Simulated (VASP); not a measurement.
# Cu3Pd (P4/mmm) in VASP: single point with PBEsol

Aim: the single point of Cu3Pd with PBEsol.

Program: VASP 6.6.1. These are calculated values, not measurements. Logs are shortened: lines on timing, memory, paths and dates and some standing lists are left out, and cuts for length are marked.

## 1. The cell of the first run

Symmetry: P4/mmm, No. 123, tetragonal system. The conventional cell has a = 3.599 Å, b = 3.599 Å, c = 3.873 Å, α = 90.00°, β = 90.00°, γ = 90.00°. Cu (site symmetry mmm) has 8 Cu at 2.54 to 2.64 Å and 4 Pd at 2.64 Å within 3.4 Å. Within 3.4 Å of Cu (site symmetry 4/mmm) lie 4 Pd at 2.54 Å and 8 Cu at 2.64 Å. Within 3.4 Å of Pd (site symmetry 4/mmm) lie 12 Cu at 2.54 to 2.64 Å.

## 2. Single point, PBEsol (uniaxial strain along c: +6.0 %)

INCAR

```
PREC = Accurate ; ENCUT = 520
EDIFF = 1E-6 ; ISMEAR = 0
SIGMA = 0.1 ; LREAL = F
LASPH = T ; NELM = 80
ALGO = Fast ; ISIF = 2
LWAVE = F ; LCHARG = T
GGA = PS ; LELF = T
LVHAR = T ; NBANDS = 30
```

KPOINTS

```
Automatic mesh
0
Gamma
  14 14 14
```

POSCAR

```
Cu3Pd
1.0
    3.5989956785      0.0000000000      0.0000000000
    0.0000000000      3.5989956785      0.0000000000
    0.0000000000      0.0000000000      3.8730308825
Cu Pd
3 1
Direct
    0.0000000000      0.5000000000      0.5000000000
    0.5000000000      0.0000000000      0.5000000000
    0.5000000000      0.5000000000      0.0000000000
    0.0000000000      0.0000000000      0.0000000000
```

Potentials or basis: VASP PAW PBE potentials, release 64 (Cu, Pd).

The run is started by

```console
cat potpaw_PBE.64/Cu/POTCAR potpaw_PBE.64/Pd/POTCAR > POTCAR
mpirun -np 1 vasp_std > vasp.out
```

OUTCAR:

```text
PREC = Accurate
   ENCUT = 520
   EDIFF = 1E-6
   ISMEAR = 0
   LREAL = F
   LASPH = T
   NELM = 80
   ISIF = 2
   GGA = PS

 ion  position               nearest neighbor table
   1  0.000  0.500  0.500-   2 2.54   2 2.54   2 2.54   2 2.54   4 2.64   3 2.64   4 2.64   4 2.64
                             4 2.64   3 2.64   3 2.64   3 2.64
   2  0.500  0.000  0.500-   1 2.54   1 2.54   1 2.54   1 2.54   4 2.64   3 2.64   3 2.64   3 2.64
                             4 2.64   4 2.64   4 2.64   3 2.64
   3  0.500  0.500  0.000-   4 2.54   4 2.54   4 2.54   4 2.54   2 2.64   2 2.64   2 2.64   2 2.64
                             1 2.64   1 2.64   1 2.64   1 2.64
   4  0.000  0.000  0.000-   3 2.54   3 2.54   3 2.54   3 2.54   2 2.64   1 2.64   2 2.64   1 2.64
                             2 2.64   1 2.64   2 2.64   1 2.64

  LATTYP: Found a simple tetragonal cell.
 ALAT       =     3.5989956785
 C/A-ratio  =     1.0761421320

  Lattice vectors:

 A1 = (   3.5989956785,   0.0000000000,   0.0000000000)
 A2 = (   0.0000000000,   3.5989956785,   0.0000000000)
 A3 = (   0.0000000000,   0.0000000000,   3.8730308825)

Analysis of symmetry for initial positions (statically):
=====================================================================
 Subroutine PRICEL returns:
 Original cell was already a primitive cell.

 Routine SETGRP: Setting up the symmetry group for a
 simple tetragonal supercell.

 Subroutine GETGRP returns: Found 16 space group operations
 (whereof 16 operations were pure point group operations)
 out of a pool of 16 trial point group operations.

The static configuration has the point symmetry D_4h.

Analysis of symmetry for dynamics (positions and initial velocities):
=====================================================================
 Subroutine PRICEL returns:
 Original cell was already a primitive cell.

 Routine SETGRP: Setting up the symmetry group for a
 simple tetragonal supercell.

 Subroutine GETGRP returns: Found 16 space group operations
 (whereof 16 operations were pure point group operations)
 out of a pool of 16 trial point group operations.

The dynamic configuration has the point symmetry D_4h.

 Subroutine INISYM returns: Found 16 space group operations
 (whereof 16 operations are pure point group operations),
 and found     1 'primitive' translations

[... 96 lines left out ...]
   ENCUT  =  520.0 eV  38.22 Ry    6.18 a.u.   6.69  6.69  7.20*2*pi/ulx,y,z
   NELM   =     80;   NELMIN=  2; NELMDL= -5     # of ELM steps
   EDIFF  = 0.1E-05   stopping-criterion for ELM
   LREAL  =      F    real-space projection
   EDIFFG = 0.1E-04   stopping-criterion for IOM
   NSW    =      0    number of steps for IOM
   IBRION =     -1    ionic relax: 0-MD 1-quasi-New 2-CG
   NFREE  =      0    steps in history (QN), initial steepest desc. (CG)
   ISIF   =      2    stress and relaxation
   ISYM   =      2    0-nonsym 1-usesym 2-fastsym
   POTIM  = 0.5000    time-step for ionic-motion
   TEBEG  =    0.0;   TEEND  =   0.0 temperature during run
   PSTRESS=    0.0 pullay stress
   NELECT =      43.0000    total number of electrons
   NUPDOWN=      -1.0000    fix difference up-down
   EMIN   =  10.00;   EMAX   =-10.00  energy-range for DOS
   EFERMI =   0.00;   METHOD = LEGACY
   ISMEAR =     0;   SIGMA  =   0.10  broadening in eV -4-tet -1-fermi 0-gaus
   EFERMI_NEDOS =   21; number of points for ismear=-14 and -15
   IALGO  =     68    algorithm
   IMIX   =      4    mixing-type and parameters
     AMIX     =   0.40;   BMIX     =  1.00
     AMIX_MAG =   1.60;   BMIX_MAG =  1.00
  volume/ion in A,a.u.               =      12.54        84.64
  Fermi-wavevector in a.u.,A,eV,Ry     =   1.555105  2.938723 32.903680  2.418352
  Thomas-Fermi vector in A             =   2.659095
   LORBIT       =      0    0 simple, 1 ext, 2 COOP (PROOUT), +10 PAW based schemes
   GGA     = PS    functional components
   LHFCALC =     F    Hartree Fock is set to
   AEXX    =    0.0000 exact exchange contribution
   IVDW    =     0    specifies the selected vdW correction
   LEPSILON=     F    determine dielectric tensor
   LRPA    =     F    only Hartree local field effects (RPA)
 non-spin polarized calculation
 RMM-DIIS sequential band-by-band and
 Gauss-broadening in eV      SIGMA  =   0.10
  energy-cutoff  :      520.00
  volume of cell :       50.17
 maximum number of plane-waves:      1384
 NGX is ok and might be reduce to    28
   NGX = 13   NGY = 13   NGZ = 15

 number of electron      42.9999915 magnetization

 Free energy of the ion-electron system (eV)
  ---------------------------------------------------
  ext. energy  EPLUGINS =         0.00000000
  ---------------------------------------------------
  free energy    TOTEN  =       -19.22857392 eV

  energy without entropy =      -19.22183624  energy(sigma->0) =      -19.22520508

 E-fermi :   7.8957     XC(G=0): -13.0332

 val. band max:        7.8904097383   @ k =   0.5000   0.4286   0.2143
 cond. band min:       7.9048237591   @ k =   0.4286   0.0000   0.4286
 fundamental gap:      0.0144140207
 Fermi energy:         7.8957018091

 k-point     1 :       0.0000    0.0000    0.0000
  band No.  band energies     occupation
      1      -0.7288      2.00000
      2       2.7568      2.00000
      3       2.7956      2.00000
      4       3.5275      2.00000
      5       3.5364      2.00000
      6       3.5364      2.00000
[... 781 lines left out ...]
     29      20.4319      0.00000
     30      20.7225      0.00000

 [... further k-points ...]

------------------------ aborting loop because EDIFF is reached ----------------------------------------

  FORCE on cell =-STRESS in cart. coord.  units (eV):
  Direction    XX          YY          ZZ          XY          YZ          ZX
  --------------------------------------------------------------------------------------
  -------------------------------------------------------------------------------------
  Total       -0.5845391     -0.5845391     -2.3854300      0.0000000     -0.0000000      0.0000000
  in kB      -18.6685493    -18.6685493    -76.1839769      0.0000000     -0.0000000      0.0000000
  external PRESSURE =     -37.8403585 kB  Pullay stress =       0.0000000 kB

 VOLUME and BASIS-vectors are now :
 -----------------------------------------------------------------------------
  energy-cutoff  :      520.00
  volume of cell :       50.17
      direct lattice vectors                 reciprocal lattice vectors
     3.598995679  0.000000000  0.000000000     0.277855293  0.000000000  0.000000000
     0.000000000  3.598995679  0.000000000     0.000000000  0.277855293  0.000000000
     0.000000000  0.000000000  3.873030883     0.000000000  0.000000000  0.258195721

 POSITION                                       TOTAL-FORCE (eV/Angst)
 -----------------------------------------------------------------------------------
      0.00000      1.79950      1.93652         0.000000      0.000000      0.000000
      1.79950      0.00000      1.93652         0.000000      0.000000      0.000000
      1.79950      1.79950      0.00000         0.000000      0.000000      0.000000
      0.00000      0.00000      0.00000         0.000000      0.000000      0.000000
 -----------------------------------------------------------------------------------
    total drift:                                0.000000      0.000000      0.000000

  FREE ENERGIE OF THE ION-ELECTRON SYSTEM (eV)
  ---------------------------------------------------
  free  energy   TOTEN  =       -19.2285739170 eV

  energy  without entropy=      -19.2218362378  energy(sigma->0) =      -19.22520508
```

OSZICAR:

```text
N       E                     dE             d eps       ncg     rms          rms(c)
DAV:   1     0.341816545905E+03    0.34182E+03   -0.18802E+04 18144   0.228E+03
DAV:   2     0.815840995689E+01   -0.33366E+03   -0.31615E+03 17418   0.399E+02
DAV:   3    -0.222289492046E+02   -0.30387E+02   -0.28722E+02 19364   0.154E+02
DAV:   4    -0.230507706425E+02   -0.82182E+00   -0.82005E+00 24542   0.304E+01
DAV:   5    -0.230687575475E+02   -0.17987E-01   -0.17984E-01 26514   0.332E+00    0.187E+01
RMM:   6    -0.235082402125E+02   -0.43948E+00   -0.38765E+01 19217   0.873E+01    0.151E+01
RMM:   7    -0.193672057851E+02    0.41410E+01   -0.10085E+01 18705   0.451E+01    0.284E+00
RMM:   8    -0.192528201990E+02    0.11439E+00   -0.29426E-01 19309   0.691E+00    0.135E+00
RMM:   9    -0.192386727295E+02    0.14147E-01   -0.65680E-02 20080   0.344E+00    0.101E+00
RMM:  10    -0.192297508246E+02    0.89219E-02   -0.24241E-02 20055   0.204E+00    0.404E-01
RMM:  11    -0.192290535959E+02    0.69723E-03   -0.13920E-02 20276   0.971E-01    0.217E-01
RMM:  12    -0.192290006891E+02    0.52907E-04   -0.37110E-03 22695   0.612E-01    0.180E-01
RMM:  13    -0.192287048710E+02    0.29582E-03   -0.11848E-03 20804   0.320E-01    0.106E-01
RMM:  14    -0.192285488741E+02    0.15600E-03   -0.83852E-04 20349   0.402E-01    0.119E-02
RMM:  15    -0.192285760426E+02   -0.27169E-04   -0.20525E-04 25329   0.102E-01    0.187E-02
RMM:  16    -0.192285741158E+02    0.19268E-05   -0.30873E-05 21992   0.583E-02    0.111E-02
RMM:  17    -0.192285748473E+02   -0.73150E-06   -0.15206E-05 19170   0.239E-02    0.608E-03
RMM:  18    -0.192285739170E+02    0.93028E-06   -0.40222E-06 15065   0.244E-02
   1 F= -.19228574E+02 E0= -.19225205E+02  d E =-.673768E-02
```

stdout:

```text
POSCAR found type information on POSCAR CuPd
 POSCAR found :  2 types and       4 ions
 scaLAPACK will be used
 -----------------------------------------------------------------------------
|                                                                             |
|                                                                             |
|     You enforced a specific xc type in the INCAR file but a different       |
|     I HOPE YOU KNOW WHAT YOU ARE DOING!                                     |
|                                                                             |
 -----------------------------------------------------------------------------

 LDA part: xc-table for (Slater+PW92), standard interpolation
 POSCAR, INCAR and KPOINTS ok, starting setup
 FFT: planning ... GRIDC
 FFT: planning ... GRID_SOFT
 FFT: planning ... GRID
 WAVECAR not read
 entering main loop
WARNING in EDDRMM: call to ZHEGV failed, returncode =   8  4     29
```

Wall time 9.4 min (1 thread of AMD EPYC 7R43 (Zen 3), shared host); peak memory 0.41 GiB.

What came out:

* Free energy: -19.2286 eV
* Pressure: -3.8 GPa
* Band gap on the k mesh: zero (an odd number of electrons rules out a gap without spin polarisation)

Stress tensor (GPa, compression positive):
```
-1.87  0.00  0.00
 0.00 -1.87  0.00
 0.00  0.00 -7.62
```

Levels at points of the mesh, in eV from the Fermi level:
```tsv
k point	band 18	band 19	band 20	band 21	band 22	band 23	band 24	band 25	band 26	band 27
(0.00, 0.00, 0.00)	-0.76	-0.51	-0.51	-0.15	1.14	2.60	2.60	7.11	8.94	8.96
(0.50, 0.00, 0.00)	-1.63	-1.41	-1.29	-1.22	-0.55	6.29	6.65	7.23	7.65	7.88
(0.50, 0.50, 0.00)	-1.78	-1.43	-1.43	0.26	0.26	1.44	1.47	8.73	9.80	9.80
(0.00, 0.00, 0.50)	-1.56	-1.52	-1.09	-0.98	-0.16	7.12	7.12	7.13	7.13	8.52
(0.50, 0.00, 0.50)	-1.85	-1.66	-1.63	-0.06	-0.05	0.96	1.12	9.68	11.10	11.11
(0.50, 0.50, 0.50)	-0.87	-0.86	-0.78	-0.60	-0.21	-0.09	-0.09	4.83	4.83	5.16
```

Caveat: the cell differs from its parent crystal (uniaxial strain along c: +6.0 %); the stress differs along the axes, from -8 to -2 GPa; the PAW data sets were made with another functional, which shifts forces and pressure a little.
